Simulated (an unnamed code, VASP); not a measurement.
**Li32S15 (V_S) in two plane-wave programs**

Aim: how closely do two programs agree when they are given the same cell, functional and k mesh? The cell is taken from a series of runs on this material, whose earlier steps may have relaxed, scaled, displaced or heated it; both programs get it as it stands.

Main program and level: unnamed code; plane waves, with VASP 6.6.1 beside it; PBE0 form with 25.4 % exact exchange.

In doubt: a hybrid run on one k-point (step 3), which bears on gaps, levels and energies.

**1. Set-up**

The cell holds 47 atoms: 32 Li and 15 S. Its edges and angles: a = 9.882 Å, b = 9.882 Å, c = 9.882 Å, α = 109.5°, β = 109.5°, γ = 109.5°. It derives from Li2S (Li2S (Fm-3m)). Nearest the centre at fractional (0.500, 0.250, 0.250): Li11 at 2.51 Å, Li5 at 2.51 Å, Li22 at 2.51 Å, Li26 at 2.51 Å, Li14 at 2.51 Å, Li10 at 2.52 Å, Li31 at 2.52 Å, Li25 at 2.52 Å.

Coordinates:

```xyz
47
Lattice="-5.7054 5.7054 5.7054 5.7054 -5.7054 5.7054 5.7054 5.7054 -5.7054" Properties=species:S:1:pos:R:3 pbc="T T T"
Li    7.1311   -4.2741    4.2773
Li    1.4251   -1.4197    1.4283
Li    7.1312    1.4318   -1.4279
Li    7.1295   -1.4245    1.4252
Li    9.9580    1.4079    1.4002
Li    4.2785    4.2847   -1.4285
Li    4.2777    1.4327    1.4248
Li    4.2793   -1.4211    4.2765
Li    7.1304    1.4319    4.2772
Li    1.4500    4.3107    1.4017
Li    1.4482    1.4064    4.3021
Li    1.4247   -1.4244    7.1343
Li    4.2792    1.4333    7.1306
Li   -1.4512    4.3083    4.3003
Li   -1.4262    1.4327    7.1298
Li    4.2784    4.2839    4.2776
Li    4.2790    4.2858   -4.2790
Li    4.2803    1.4310   -1.4299
Li    4.2797   -1.4213    1.4226
Li    4.2806   -4.2721    4.2786
Li    7.1295   -1.4238    4.2799
Li    1.4507    1.4068    1.3985
Li    1.4245   -1.4199    4.2792
Li    7.1310    1.4305    1.4267
Li    4.2506   -1.3921    7.1014
Li    4.2507    7.1100   -1.4016
Li    4.2767    4.2833    1.4266
Li    4.2760    1.4327    4.2758
Li   -4.2793    4.2821    4.2794
Li    1.4252    7.1376    1.4269
Li    1.4522    4.3104    4.3044
Li    1.4240    1.4309    7.1298
S    -0.0011    0.0139    0.0075
S     5.7044    2.8583   -2.8535
S    -0.0008    5.7016    5.6949
S     5.7038   -2.8471    2.8515
S     2.8601    5.7186   -2.8539
S     2.8427    2.8578    0.0076
S     2.8420    0.0141    2.8508
S     2.8600   -2.8470    5.7128
S    -0.0010    5.7027    0.0073
S    -0.0019    0.0136    5.6964
S     5.7039    2.8570    2.8516
S    -2.8455    5.7019    2.8512
S    -2.8449    2.8579    5.6952
S     2.8434    5.7023    2.8521
S     2.8424    2.8574    5.6952
```

**2. VASP: single point, PBE0 form with 25.4 % exact exchange**

A single point takes one fixed geometry, so differences don't come from the geometry; what else differs is listed under the comparison.

Lines of VASP's logs that name or quote its potential files are left out.

The run reads the wave functions of an earlier VASP run, which isn't shown here.

INCAR reads:

```
SYSTEM = Li32S15
PREC = Accurate
ENCUT = 650
EDIFF = 1E-06
NELM = 100
ISMEAR = 0
SIGMA = 0.01
LREAL = Auto
ALGO = Normal
LHFCALC = .TRUE.
AEXX = 0.254
GGA = PE
LASPH = .TRUE.
NBANDS = 125
PRECFOCK = Fast
LORBIT = 11
LWAVE = .FALSE.
LCHARG = .FALSE.
ISIF = 2
```

POSCAR reads:

```
Li32S15
1.0
   -5.7053755859      5.7053755859      5.7053755859
    5.7053755859     -5.7053755859      5.7053755859
    5.7053755859      5.7053755859     -5.7053755859
Li S
32 15
Direct
    0.0002782964      0.9997932218      0.2503721473
    0.0007502041      0.2500591446      0.0004686531
    0.0003413894      0.4998109491      0.7504327869
    0.0000617228      0.7497093166      0.4999661763
    0.2460968612      0.9954002310      0.9960708336
    0.2503137443      0.2497672337      0.7504517126
    0.2504205365      0.4997444509      0.5004385076
    0.2502344017      0.7497998397      0.2504786501
    0.5003252259      0.9997273679      0.7503735310
    0.5006111663      0.2499129643      0.5048460909
    0.5002735688      0.5039415532      0.2501715559
    0.5003974713      0.7500844471      0.0000285276
    0.7505164797      0.9999191110      0.5006258697
    0.7544294455      0.2496901057      0.2503890226
    0.7503949228      0.4998449780      0.0005691218
    0.7503027440      0.7498166896      0.7503666847
    0.0005971384      0.0000016443      0.7505943642
    0.0000915682      0.2497977692      0.5005150645
    0.0001176684      0.4997296411      0.2505036220
    0.0005714907      0.7500941960      0.0007441352
    0.2502935494      0.9998779748      0.5000278578
    0.2458526895      0.2496998908      0.2504268609
    0.2505778824      0.4998535090      0.0004066330
    0.2503929199      0.7499617516      0.7502983815
    0.5003430742      0.9948514006      0.2505127610
    0.5002649762      0.2496840166      0.9956167083
    0.5003915434      0.4998148549      0.7501668095
    0.5002704287      0.7494474206      0.5002847759
    0.7502979635      0.0000090682      0.0002414884
    0.7505620161      0.2499437987      0.7504132400
    0.7549747312      0.5044927932      0.5050205638
    0.7502286389      0.7496244640      0.2501913766
    0.0018795322      0.0005577154      0.0011211112
    0.0004184189      0.2498394474      0.7504057622
    0.9987446640      0.4990105263      0.4995987385
    0.0003867960      0.7497639816      0.2503503539
    0.2510508738      0.0005363910      0.7518064550
    0.2511091559      0.2497897353      0.4995745987
    0.2510747216      0.4989040426      0.2503017911
    0.2511517018      0.7512936262      0.0011390283
    0.5004102282      0.0005567265      0.4996833720
    0.5004086365      0.4990506863      0.0010243629
    0.5002819316      0.7497728808      0.7502436408
    0.7495649698      0.0004977937      0.2503274004
    0.7495706996      0.2497900792      0.0011407082
    0.7496819454      0.4991400197      0.7489208363
    0.7495183687      0.7482095635      0.4995113662
```

KPOINTS reads:

```
Automatic mesh
0
Gamma
1 1 1
0 0 0
```

Potentials, in the order of the species: Li_sv and S (PBE family, release 64).

The run is started by

```
export OMP_NUM_THREADS=4
mpirun -np 1 vasp_gam
```

Numbers of over 12 decimals in the logs are rounded to 6 here.

The program printed:

```text
[banner, memory and clock lines left out]
running    1 mpi-ranks, on    1 nodes
[...]
Offloading initialized ...    1 GPUs detected
[...]
LDA part: xc-table for (Slater+PW92), standard interpolation
 found WAVECAR, reading the header
 POSCAR, INCAR and KPOINTS ok, starting setup
[...]
reading WAVECAR
 the WAVECAR file was read successfully
 initial charge from wavefunction
 entering main loop
       N       E                     dE             d eps       ncg     rms          rms(c)
DAV:   1    -0.221798027799E+03   -0.22180E+03   -0.29650E+00   266   0.684E+00    0.386E+00
DAV:   2    -0.221848720266E+03   -0.50692E-01   -0.31808E-01   332   0.136E+00    0.276E+00
DAV:   3    -0.221847955505E+03    0.76476E-03   -0.12043E-02   404   0.344E-01    0.156E+00
DAV:   4    -0.221845867731E+03    0.20878E-02   -0.44937E-04   332   0.841E-02    0.883E-01
[...]
DAV:   8    -0.221844864080E+03    0.13051E-04   -0.30679E-05   372   0.140E-02    0.764E-02
DAV:   9    -0.221844860879E+03    0.32005E-05   -0.76531E-06   300   0.806E-03    0.395E-02
DAV:  10    -0.221844860522E+03    0.35714E-06   -0.17309E-06   220   0.461E-03
   1 F= -.22184486E+03 E0= -.22184486E+03  d E =-.507462E-24
```

Parts of OUTCAR (step 2):

```text
  Total       -5.1330609     -5.1392886     -5.1325197      0.0094243      0.0013399      0.0090117
  in kB      -11.0706797    -11.0841113    -11.0695126      0.0203257      0.0028898      0.0194360
  external PRESSURE =     -11.0747679 kB  Pullay stress =       0.0000000 kB

 POSITION                                       TOTAL-FORCE (eV/Angst)
 -----------------------------------------------------------------------------------
      7.13108     -4.27414      4.27732        -0.003114      0.006014     -0.001923
      1.42507     -1.41973      1.42829        -0.002816     -0.000650     -0.001658
      7.13116      1.43184     -1.42794        -0.002847      0.004668     -0.002305
      7.12952     -1.42453      1.42523        -0.002207      0.003584      0.000017
      9.95802      1.40790      1.40025        -0.000530     -0.002624     -0.000065
      4.27849      4.28473     -1.42846         0.000915      0.000712     -0.001139
      4.27768      1.43270      1.42478         0.000298      0.002126      0.001061
      4.27928     -1.42113      4.27650        -0.000770      0.001755     -0.002662
      7.13044      1.43189      4.27720        -0.002156      0.003623     -0.002338
      1.45001      4.31066      1.40169         0.001487     -0.001440     -0.003179
      1.44825      1.40640      4.30210         0.001581     -0.001655      0.001285
      1.42472     -1.42440      7.13431        -0.002809      0.003024     -0.000219
      4.27919      1.43332      7.13063         0.000196      0.000199      0.001425
     -1.45116      4.30829      4.30032        -0.001505     -0.000899      0.002233
[...]
-----------------------------------------------------------------------------------
    total drift:                               -0.017275      0.106305     -0.015133

  FREE ENERGIE OF THE ION-ELECTRON SYSTEM (eV)
  ---------------------------------------------------
  free  energy   TOTEN  =      -221.8448605224 eV

  energy  without entropy=     -221.8448605224  energy(sigma->0) =     -221.84486052

[... 3 further parts left out ...]
[key lines of the parts left out:]
E-fermi :   2.4096
```

The k-mesh is coarse for unscreened exact exchange, which converges slowly with it.

(Part 1 of 2 ends here.)

[Lines on the potential files, build, host, timing and source positions are cut from VASP's logs without a mark.]

[Logs are printed without paths, hosts, clocks, repeated set-up lines and the standing remarks that a program may print on its own settings, such as how far it seeks lower states.]

[Hosts, paths, dates, database ids (printed as entryN), source tags and the programs' standing remarks are cut or masked in the printed files.]

[VASP runs that did not converge can be left out without a line of their own.]
